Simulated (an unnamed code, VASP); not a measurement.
# TiS: VASP beside the unnamed code

One calculation is typed for both programs; each brings its own data sets and cutoff. How far apart do they land?

Method: plane waves, with VASP 6.6.1 beside it; single point at LDA, in the unnamed code.

### 1. The structure

The structure is hexagonal, space group P-6m2 (No. 187). The conventional cell has a = 3.267 Å, b = 3.267 Å, c = 3.217 Å, α = 90.00°, β = 90.00°, γ = 120.00°. Nearest to Ti lie 6 S at 2.48 Å. Nearest to S lie 6 Ti at 2.48 Å. Farther neighbours and most contacts between anions are not listed.

### 2. The unnamed code: single point, LDA

The unnamed code runs on its default PAW (the set named soft_2) files.

With cell and atoms fixed, the geometry can't cause a difference; cores, projectors, grids and the points listed under the comparison can.

File input.yaml:

```yaml
crystal:
  lattice:
    - [4.9007561722, 2.8294528953, 0.0]
    - [1.0e-10, -5.6589057906, 0.0]
    - [0.0, 0.0, -6.43412422]
  atoms:
    - { symbol: Ti, position: [0.6666666667, 0.6666666667, 0.5] }
    - { symbol: Ti, position: [0.6666666667, 0.6666666667, 0.0] }
    - { symbol: Ti, position: [0.3333333334, 0.0, 0.5] }
    - { symbol: Ti, position: [0.3333333334, 0.0, 0.0] }
    - { symbol: Ti, position: [0.0, 0.3333333334, 0.5] }
    - { symbol: Ti, position: [0.0, 0.3333333334, 0.0] }
    - { symbol: S, position: [0.3333333333, 0.6666666667, 0.25] }
    - { symbol: S, position: [0.3333333333, 0.6666666667, 0.75] }
    - { symbol: S, position: [0.0, 0.0, 0.25] }
    - { symbol: S, position: [0.0, 0.0, 0.75] }
    - { symbol: S, position: [0.6666666667, 0.3333333333, 0.25] }
    - { symbol: S, position: [0.6666666667, 0.3333333333, 0.75] }
hamiltonian:
  xc: lda
  pseudopotentials: { kind: paw }
kpoints:
  mp_grid: { grid: [4, 4, 3] }
scf:
  occupations: { method: gaussian, width: 0.05 }
  n_extra_bands: 7
output:
  forces: true
  stress: true
  eigenvalues: true
```

Launch:

```sh
dft run input.yaml --threads 4 --pin off --max-ram 9216MiB --backend cpu --events-out ev --progress --plain --runs-dir out
```

Numbers of over 12 decimals in the logs are rounded to 6 here.

The log of the run:

```text
scf.n_extra_bands = 7 over 54 filled bands (N_el = 108.0): the run solves 61 bands
Engine: dft, aarch64-unknown-linux-gnu
Pseudopotentials: kind: paw
Pseudopotential: Ti, paw, valence charge 12, recommended cutoff 420 eV (normal), Ti.paw
Pseudopotential: S, paw, valence charge 6, recommended cutoff 420 eV (normal), S.paw
Functional definition: SPW92
  exchange = slater_x
  correlation = pw_c
Crystal: 12 atoms, lattice volume = 178.437 Å³
Basis set: ecut = 420 eV, 3525 PW (Γ)
Bands: 61, of which v1, the nominal top of the filled ones, is band 54 counted from 1 (53 counted from 0)
Symmetry: 72 space group operations
Space group: P-6m2 (ITA 187), of the structure as read, at distance tolerance 5.6e-5 Å
k-points: 8 of 48 (time reversal used)
Non-local potential: Ti, projectors of the file, l = 0: 3, l = 1: 2, l = 2: 3, l = 3: 1
Non-local potential: S, projectors of the file, l = 0: 2, l = 1: 2, l = 2: 2
PAW form: soft (Blöchl's): semilocal exchange-correlation on the pseudo side does not see the compensation charge
PAW frozen core: Ti, regenerated for the run's functional, and the local potential with it (the file was generated under x = pbe(κ = 0.804, μ = 0.219515), c = pbe(β = 0.066725))
PAW frozen core: S, regenerated for the run's functional, and the local potential with it (the file was generated under x = pbe(κ = 0.804, μ = 0.219515), c = pbe(β = 0.066725))
PAW one-centre angular grid: Ti, 590 points (default); XC on 64 Gauss nodes
PAW one-centre angular grid: S, 110 points (default); XC on 64 Gauss nodes
Initial density: superposition of atomic densities (neutral atoms: chi_scale 0, normalization atom), corrected by the library's trained network
Initial wavefunctions: pseudopotential atomic-orbital guess
Functional: x = slater, c = lda
SCF iter   1: F=—  HF=-19939.201181 eV  |F-HF|=—  |Δ(HF+E_count)|=         —  Δρ=8.42e-3  dr2=8.08e-2  ethr=1.77e-3  ⟨swp⟩=5.8  Hψ=1891  notcnv=0
preconditioner: auto → Resta (q_TF=auto, 2.509 Å⁻¹)  ε∞=10.7  [insulator: Δε(μ)=0.079 eV  Ē_g=6.911 eV  σ=0.050 eV  W_gap=0.70  n_scr=52 (ndim 8)  ℏωp=21.5 eV  f_vac=0.000  D(μ)=2.16/eV (n_scr^D=8)  ε∞_Penn≈10.7]
SCF iter   2: F=—  HF=-19939.182112 eV  |F-HF|=—  |Δ(HF+E_count)|=   1.91e-2  Δρ=4.30e-3  dr2=2.50e-2  ethr=7.48e-5  ⟨swp⟩=2.2  Hψ=709  notcnv=0  defer=17
SCF iter   3: F=—  HF=-19939.176131 eV  |F-HF|=—  |Δ(HF+E_count)|=   5.98e-3  Δρ=1.34e-3  dr2=2.39e-3  ethr=2.31e-5  ⟨swp⟩=2.0  Hψ=615  notcnv=0  defer=17
SCF iter   4: F=—  HF=-19939.175466 eV  |F-HF|=—  |Δ(HF+E_count)|=   6.65e-4  Δρ=2.62e-4  dr2=1.14e-4  ethr=2.22e-6  ⟨swp⟩=3.0  Hψ=925  notcnv=0  defer=17
SCF iter   5: F=—  HF=-19939.175452 eV  |F-HF|=—  |Δ(HF+E_count)|=   1.40e-5  Δρ=5.02e-5  dr2=3.73e-6  ethr=1.05e-7  ⟨swp⟩=2.0  Hψ=624  notcnv=0  defer=17
SCF iter   6: F=—  HF=-19939.175471 eV  |F-HF|=—  |Δ(HF+E_count)|=   1.88e-5  Δρ=9.43e-6  dr2=1.58e-7  ethr=3.46e-9  ⟨swp⟩=1.9  Hψ=483  notcnv=0  defer=17
SCF iter   7: F=-19939.175471 eV  HF=-19939.175471 eV  |F-HF|=1.49e-10  |Δ(HF+E_count)|=   8.03e-9  Δρ=1.06e-6  dr2=1.62e-9  ethr=9.26e-11  ⟨swp⟩=10.0  Hψ=1819  notcnv=0
SCF 1 converged in 7 iterations: F = -19939.175471 eV  dr2 = 1.62e-9
  greatest PAW one-centre occupation: 0.999 electrons in one spin orbital (limit 2), on the Ti atom at site 5 (counted from 0), in its partial waves of l = 0
SCF converged after 7 iterations
Free energy (F): -19939.175471 eV
Harris-Foulkes:  -19939.175471 eV  (|F-HF|=1.49e-10)
Internal energy: -19939.172393 eV  (E = F + TS)
E sigma→0 (E₀):  -19939.173932 eV
Entropy (-TS):   -0.003079 eV (-0.257 meV/atom)
Fermi energy:    13.243793 eV
--- Per-component energies (eV) ---
  E_band       = -796.467123
  E_kinetic    = 2301.139532
  E_local      = -5605.384211  (includes V_loc(G=0)·N_el)
  E_nonlocal   = 245.191472
  E_hartree    = 2300.571618
  E_xc         = -1171.950064
  E_vxc        = -1275.335513  (∫ρ·V_xc dr)
  E_paw        = -9407.476899  (= ΣΔE_a)
  E_vpaw       = -1063.221611  (= ΣTr[D̂ρ^β])
  E_aug_tail   = 0.000587  (compensation charges beyond the density's cutoff)
  E_ewald      = -8604.139315
  E_core_change = 2.874887  (= ΣΔE_core)
  E_smearing   = -0.003079  (= −TS)
  E_closure    = -0.000000  (closes the sum)
  Σ components = -19939.175471   (vs F -19939.175471, Δ=0.00e0)
--- Forces (eV/Å), atoms counted from 1 ---
  atom   1  Ti    -0.00000000    -0.00000000    -0.00000000
  atom   2  Ti    -0.00000000    -0.00000000     0.00000000
  atom   3  Ti     0.00000000     0.00000000    -0.00000000
  atom   4  Ti    -0.00000000     0.00000000    -0.00000000
  atom   5  Ti    -0.00000000    -0.00000000    -0.00000000
  atom   6  Ti    -0.00000000    -0.00000000     0.00000000
  atom   7  S      0.00000000    -0.00000000    -0.00000000
  atom   8  S      0.00000000    -0.00000000     0.00000000
  atom   9  S      0.00000000    -0.00000000    -0.00000000
  atom  10  S      0.00000000    -0.00000000     0.00000000
  atom  11  S      0.00000000    -0.00000000     0.00000000
  atom  12  S      0.00000000    -0.00000000    -0.00000000
  max |Σ_I F_I| component: 1.34e-16 eV/Å
--- Stress (GPa, compression-positive) ---
       -8.466240      -0.000000      -0.000000
       -0.000000      -8.466240       0.000000
       -0.000000       0.000000     -10.580250
  P = ⅓ Tr σ = -9.1709 GPa (-91.709 kbar)
--- Band table (eV; the first three rows and the last of 8) ---
  k-point 0: bands = [... 50 lower, 13.1520, 13.2050, 13.2050, 13.2861, 13.2861, 13.8483, 13.8483, 14.3917, ... 3 higher]
  k-point 1: bands = [... 50 lower, 13.0206, 13.0460, 13.0460, 13.2185, 13.2185, 13.8252, 13.8252, 14.1721, ... 3 higher]
  k-point 2: bands = [... 50 lower, 12.7309, 12.8599, 12.8616, 13.0436, 13.5098, 13.5625, 13.6117, 14.1761, ... 3 higher]
  k-point 7: bands = [... 50 lower, 12.2689, 12.5538, 12.5608, 12.5608, 13.9254, 13.9713, 14.2052, 14.2052, ... 3 higher]
```

Run time: 2.1 s. Hardware: 4 threads of Arm Neoverse V1, shared host; peak memory 0.5 GiB.

The run ends at a pressure of -9.17 GPa.

### 3. VASP: single point, LDA

The same cell, functional (in two slightly different forms), mesh and smearing now go to VASP, with its own data sets and cutoff.

Lines of VASP's logs that name or quote its potential files are left out.

File INCAR:

```
SYSTEM = TiS
PREC = Accurate
ENCUT = 400
EDIFF = 1E-05
NELM = 100
ISMEAR = 0
SIGMA = 0.05
LREAL = .FALSE.
ALGO = Normal
GGA = CA
NBANDS = 66
LASPH = .TRUE.
LWAVE = .FALSE.
LCHARG = .FALSE.
KPAR = 4
NCORE = 2
ICORELEVEL = 1
```

File POSCAR:

```
TiS
1.0
    4.9007561722      2.8294528953      0.0000000000
    0.0000000001     -5.6589057906      0.0000000000
    0.0000000000      0.0000000000     -6.4341242200
Ti Ti S
1 5 6
Direct
    0.6666666667      0.6666666667      0.5000000000
    0.6666666667      0.6666666667      0.0000000000
    0.3333333334      0.0000000000      0.5000000000
    0.3333333334      0.0000000000      0.0000000000
    0.0000000000      0.3333333334      0.5000000000
    0.0000000000      0.3333333334      0.0000000000
    0.3333333333      0.6666666667      0.2500000000
    0.3333333333      0.6666666667      0.7500000000
    0.0000000000      0.0000000000      0.2500000000
    0.0000000000      0.0000000000      0.7500000000
    0.6666666667      0.3333333333      0.2500000000
    0.6666666667      0.3333333333      0.7500000000
```

File KPOINTS:

```
Automatic mesh
0
Gamma
4 4 3
0 0 0
```

PAW data sets: Ti_sv, Ti_sv and S (PBE family, release 64).

Launch:

```sh
mpirun -np 8 vasp_std
```

The log of the run:

```text
[banner, memory and clock lines left out]
running    8 mpi-ranks, on    1 nodes
 distrk:  each k-point on    2 cores,    4 groups
 distr:  one band on    2 cores,    1 groups

 POSCAR found type information on POSCAR TiTiS
 POSCAR found :  3 types and      12 ions
|                                                                             |
|               ----> ADVICE to this user running VASP <----                  |
|                                                                             |
|     You enforced a specific xc type in the INCAR file but a different       |
|     [... a line on the potential file left out ...]
|     I HOPE YOU KNOW WHAT YOU ARE DOING!                                     |
|                                                                             |

 LDA part: xc-table for (Slater(with rela. corr.)+CA(PZ))
 , standard interpolation
 POSCAR, INCAR and KPOINTS ok, starting setup
 FFT: planning ... GRIDC
 FFT: planning ... GRID_SOFT
 FFT: planning ... GRID
 WAVECAR not read
 entering main loop
       N       E                     dE             d eps       ncg     rms          rms(c)
DAV:   1     0.137614512219E+04    0.13761E+04   -0.43917E+04  1056   0.160E+03
DAV:   2     0.122889910704E+03   -0.12533E+04   -0.12167E+04  1056   0.529E+02
DAV:   3    -0.874750390938E+02   -0.21036E+03   -0.20493E+03  1506   0.190E+02
DAV:   4    -0.109424907312E+03   -0.21950E+02   -0.21787E+02  1536   0.576E+01
DAV:   5    -0.110887046369E+03   -0.14621E+01   -0.14597E+01  1656   0.131E+01    0.309E+01
DAV:   6    -0.998117087646E+02    0.11075E+02   -0.79894E+01  1420   0.469E+01    0.105E+01
DAV:   7    -0.997620236922E+02    0.49685E-01   -0.66452E+00  1472   0.118E+01    0.642E+00
DAV:   8    -0.997185543521E+02    0.43469E-01   -0.38883E-01  1402   0.275E+00    0.953E-01
DAV:   9    -0.997336097997E+02   -0.15055E-01   -0.14689E-01  1544   0.284E+00    0.108E+00
DAV:  10    -0.997206625623E+02    0.12947E-01   -0.72809E-02  1500   0.159E+00    0.490E-01
DAV:  11    -0.997222279514E+02   -0.15654E-02   -0.84069E-03  1488   0.652E-01    0.153E-01
DAV:  12    -0.997221292237E+02    0.98728E-04   -0.32066E-03  1512   0.517E-01    0.901E-02
DAV:  13    -0.997220761826E+02    0.53041E-04   -0.74691E-04  1568   0.228E-01    0.549E-02
DAV:  14    -0.997220531726E+02    0.23010E-04   -0.22273E-04  1456   0.150E-01    0.310E-02
DAV:  15    -0.997220533200E+02   -0.14739E-06   -0.64611E-05  1232   0.609E-02
   1 F= -.99722053E+02 E0= -.99720516E+02  d E =-.307407E-02
```

Hardware: 8 MPI ranks of Intel Xeon Platinum 8175M at 2.50GHz (Skylake/Cascade Lake), shared host.

Parts of OUTCAR (step 3):

```text
ion  position               nearest neighbor table
   1  0.667  0.667  0.500-   9 2.48  10 2.48   7 2.48   8 2.48  11 2.48  12 2.48
   2  0.667  0.667  0.000-   9 2.48  10 2.48   7 2.48   8 2.48  11 2.48  12 2.48
   3  0.333  0.000  0.500-   7 2.48   8 2.48  11 2.48  12 2.48   9 2.48  10 2.48
   4  0.333  0.000  0.000-   7 2.48   8 2.48  11 2.48  12 2.48   9 2.48  10 2.48
   5  0.000  0.333  0.500-  11 2.48  12 2.48   7 2.48   8 2.48   9 2.48  10 2.48
   6  0.000  0.333  0.000-  11 2.48  12 2.48   7 2.48   8 2.48   9 2.48  10 2.48
   7  0.333  0.667  0.250-   3 2.48   4 2.48   5 2.48   6 2.48   1 2.48   2 2.48
   8  0.333  0.667  0.750-   3 2.48   4 2.48   5 2.48   6 2.48   1 2.48   2 2.48
   9  0.000  0.000  0.250-   1 2.48   2 2.48   3 2.48   4 2.48   5 2.48   6 2.48
  10  0.000  0.000  0.750-   1 2.48   2 2.48   3 2.48   4 2.48   5 2.48   6 2.48
  11  0.667  0.333  0.250-   5 2.48   6 2.48   3 2.48   4 2.48   1 2.48   2 2.48
  12  0.667  0.333  0.750-   5 2.48   6 2.48   3 2.48   4 2.48   1 2.48   2 2.48

  LATTYP: Found a hexagonal cell.
 ALAT       =     5.6589057905
 C/A-ratio  =     1.1369908703

 Subroutine GETGRP returns: Found 12 space group operations
 (whereof  4 operations were pure point group operations)

The static configuration has the point symmetry C_2v.
 The point group associated with its full space group is D_3h.

 Found      8 irreducible k-points:

   k-points           NKPTS =      8   k-points in BZ     NKDIM =      8   number of bands    NBANDS=     66

   dimension x,y,z NGX =    40 NGY =   40 NGZ =   42
   dimension x,y,z NGXF=    80 NGYF=   80 NGZF=   84

   ENCUT  =  400.0 eV  29.40 Ry    5.42 a.u.   9.23  9.23 10.49*2*pi/ulx,y,z

   NELECT =     108.0000    total number of electrons

 k-points in reciprocal lattice and weights: Automatic mesh
   0.00000000  0.00000000  0.00000000       0.021
   0.25000000  0.00000000  0.00000000       0.125
   0.50000000  0.00000000  0.00000000       0.062
   0.25000000  0.25000000  0.00000000       0.125
   0.00000000  0.00000000  0.33333333       0.042
   0.25000000  0.00000000  0.33333333       0.250
   0.50000000  0.00000000  0.33333333       0.125
   0.25000000  0.25000000  0.33333333       0.250

 the core state eigenenergies are
   1-  1s  -4853.9350  2s   -522.2468  2p   -429.5645
   2-  1s  -4853.9354  2s   -522.2470  2p   -429.5648
   3-  1s  -4853.9351  2s   -522.2468  2p   -429.5646
   4-  1s  -4853.9350  2s   -522.2469  2p   -429.5646
   5-  1s  -4853.9351  2s   -522.2468  2p   -429.5646
   6-  1s  -4853.9350  2s   -522.2469  2p   -429.5646
   7-  1s  -2390.7351  2s   -196.9216  2p   -141.6811
   8-  1s  -2390.7351  2s   -196.9216  2p   -141.6811
   9-  1s  -2390.7351  2s   -196.9216  2p   -141.6811
  10-  1s  -2390.7351  2s   -196.9216  2p   -141.6811
  11-  1s  -2390.7351  2s   -196.9216  2p   -141.6811
  12-  1s  -2390.7351  2s   -196.9216  2p   -141.6811

 E-fermi :   9.5276

 k-point     1 :       0.0000    0.0000    0.0000
  band No.  band energies     occupation
    ...
     49       7.4273      2.00000
     50       9.4323      1.99302
     51       9.4323      1.99302
     52       9.4890      1.72599
     53       9.4890      1.72598
     54       9.5699      0.23169
     55       9.5699      0.23169
     56      10.1279      0.00000
     57      10.1279      0.00000
     58      10.6663      0.00000
    ...

 k-point     2 :       0.2500    0.0000    0.0000
  band No.  band energies     occupation
    ...
     50       8.9675      2.00000
     51       9.0184      2.00000
     52       9.1471      2.00000
     53       9.1471      2.00000
     54       9.3228      2.00000
     55       9.7937      0.00000
     56       9.8447      0.00000
     57       9.8941      0.00000
     58      10.4617      0.00000
     59      10.7029      0.00000
    ...

 k-point     3 :       0.5000    0.0000    0.0000
  band No.  band energies     occupation
    ...
     50       8.3910      2.00000
     51       8.3911      2.00000
     52       8.7580      2.00000
     53       8.7580      2.00000
     54       8.9765      2.00000
     55      10.3448      0.00000
     56      10.3511      0.00000
     57      10.3511      0.00000
     58      10.6333      0.00000
     59      10.6334      0.00000
    ...

  Total       -8.9561579     -8.9561579    -10.9935849      0.0000000     -0.0000000      0.0000000
  in kB      -80.4168994    -80.4168994    -98.7108554      0.0000000     -0.0000000      0.0000000
  external PRESSURE =     -86.5148847 kB  Pullay stress =       0.0000000 kB

  energy-cutoff  :      400.00
  volume of cell :      178.44
      direct lattice vectors                 reciprocal lattice vectors
     4.900756172  2.829452895  0.000000000     0.204050143  0.000000000  0.000000000
     0.000000000 -5.658905791  0.000000000     0.102025072 -0.176712608  0.000000000
     0.000000000  0.000000000 -6.434124220     0.000000000  0.000000000 -0.155421308

 POSITION                                       TOTAL-FORCE (eV/Angst)
 -----------------------------------------------------------------------------------
      3.26717     -1.88630     -3.21706        -0.000000      0.000000     -0.000000
      3.26717     -1.88630      0.00000        -0.000000     -0.000000     -0.000000
      1.63359      0.94315     -3.21706        -0.000000      0.000000     -0.000000
      1.63359      0.94315      0.00000        -0.000000     -0.000000     -0.000000
      0.00000     -1.88630     -3.21706        -0.000000     -0.000000     -0.000000
      0.00000     -1.88630      0.00000        -0.000000      0.000000     -0.000000
      1.63359     -2.82945     -1.60853         0.000103      0.000059      0.000134
      1.63359     -2.82945     -4.82559         0.000103      0.000059     -0.000134
      0.00000      0.00000     -1.60853        -0.000103      0.000059      0.000134
      0.00000      0.00000     -4.82559        -0.000103      0.000059     -0.000134
      3.26717      0.00000     -1.60853         0.000000     -0.000118      0.000134
      3.26717      0.00000     -4.82559         0.000000     -0.000118     -0.000134
 -----------------------------------------------------------------------------------
    total drift:                                0.000001     -0.000000      0.000001

  FREE ENERGIE OF THE ION-ELECTRON SYSTEM (eV)
  ---------------------------------------------------
  free  energy   TOTEN  =       -99.7220533200 eV

  energy  without entropy=      -99.7189792465  energy(sigma->0) =      -99.72051628

[... 3 further parts left out ...]
```

The k-mesh is coarse for a metal. These are scalar-relativistic Kohn-Sham levels of the ground state, with no core hole, so they are not binding energies. The PAW data sets were made with PBE, though LDA sets exist; this is a small mismatch.

### 4. Comparison

Known differences besides the potentials themselves: the two LDA forms differ slightly; the cutoff is 420 eV in the unnamed code and 400 eV in VASP; the unnamed code makes its cores anew for this functional, VASP keeps those of its PBE data sets; VASP's log shows a relativistic correction to its local exchange, the unnamed code's none. Total energies have different zeros and are not compared.

Both answers:

```csv
quantity,unnamed code,VASP,difference
pressure (GPa),-9.17,-8.65,-0.52
```

### 5. Results

```json
{
 "difference in pressure (single point, LDA)": "-0.52 GPa"
}
```

**Reading.** The difference in pressure is -0.52 GPa (single point, LDA), within the 1 GPa picked in this series as the mark of a large difference. How closely two codes agree says nothing of how well the functional describes the real material.

[Lines on the potential files, build, host, timing and source positions are cut from VASP's logs without a mark.]

[Logs are printed without paths, hosts, clocks, repeated set-up lines and the standing remarks that a program may print on its own settings, such as how far it seeks lower states.]

[Hosts, paths, dates, database ids (printed as entryN), source tags and the programs' standing remarks are cut or masked in the printed files.]

[VASP's PBE data sets in a run with another functional are called a small mismatch above; for pressures it isn't always small: they can move by 1 GPa and more.]
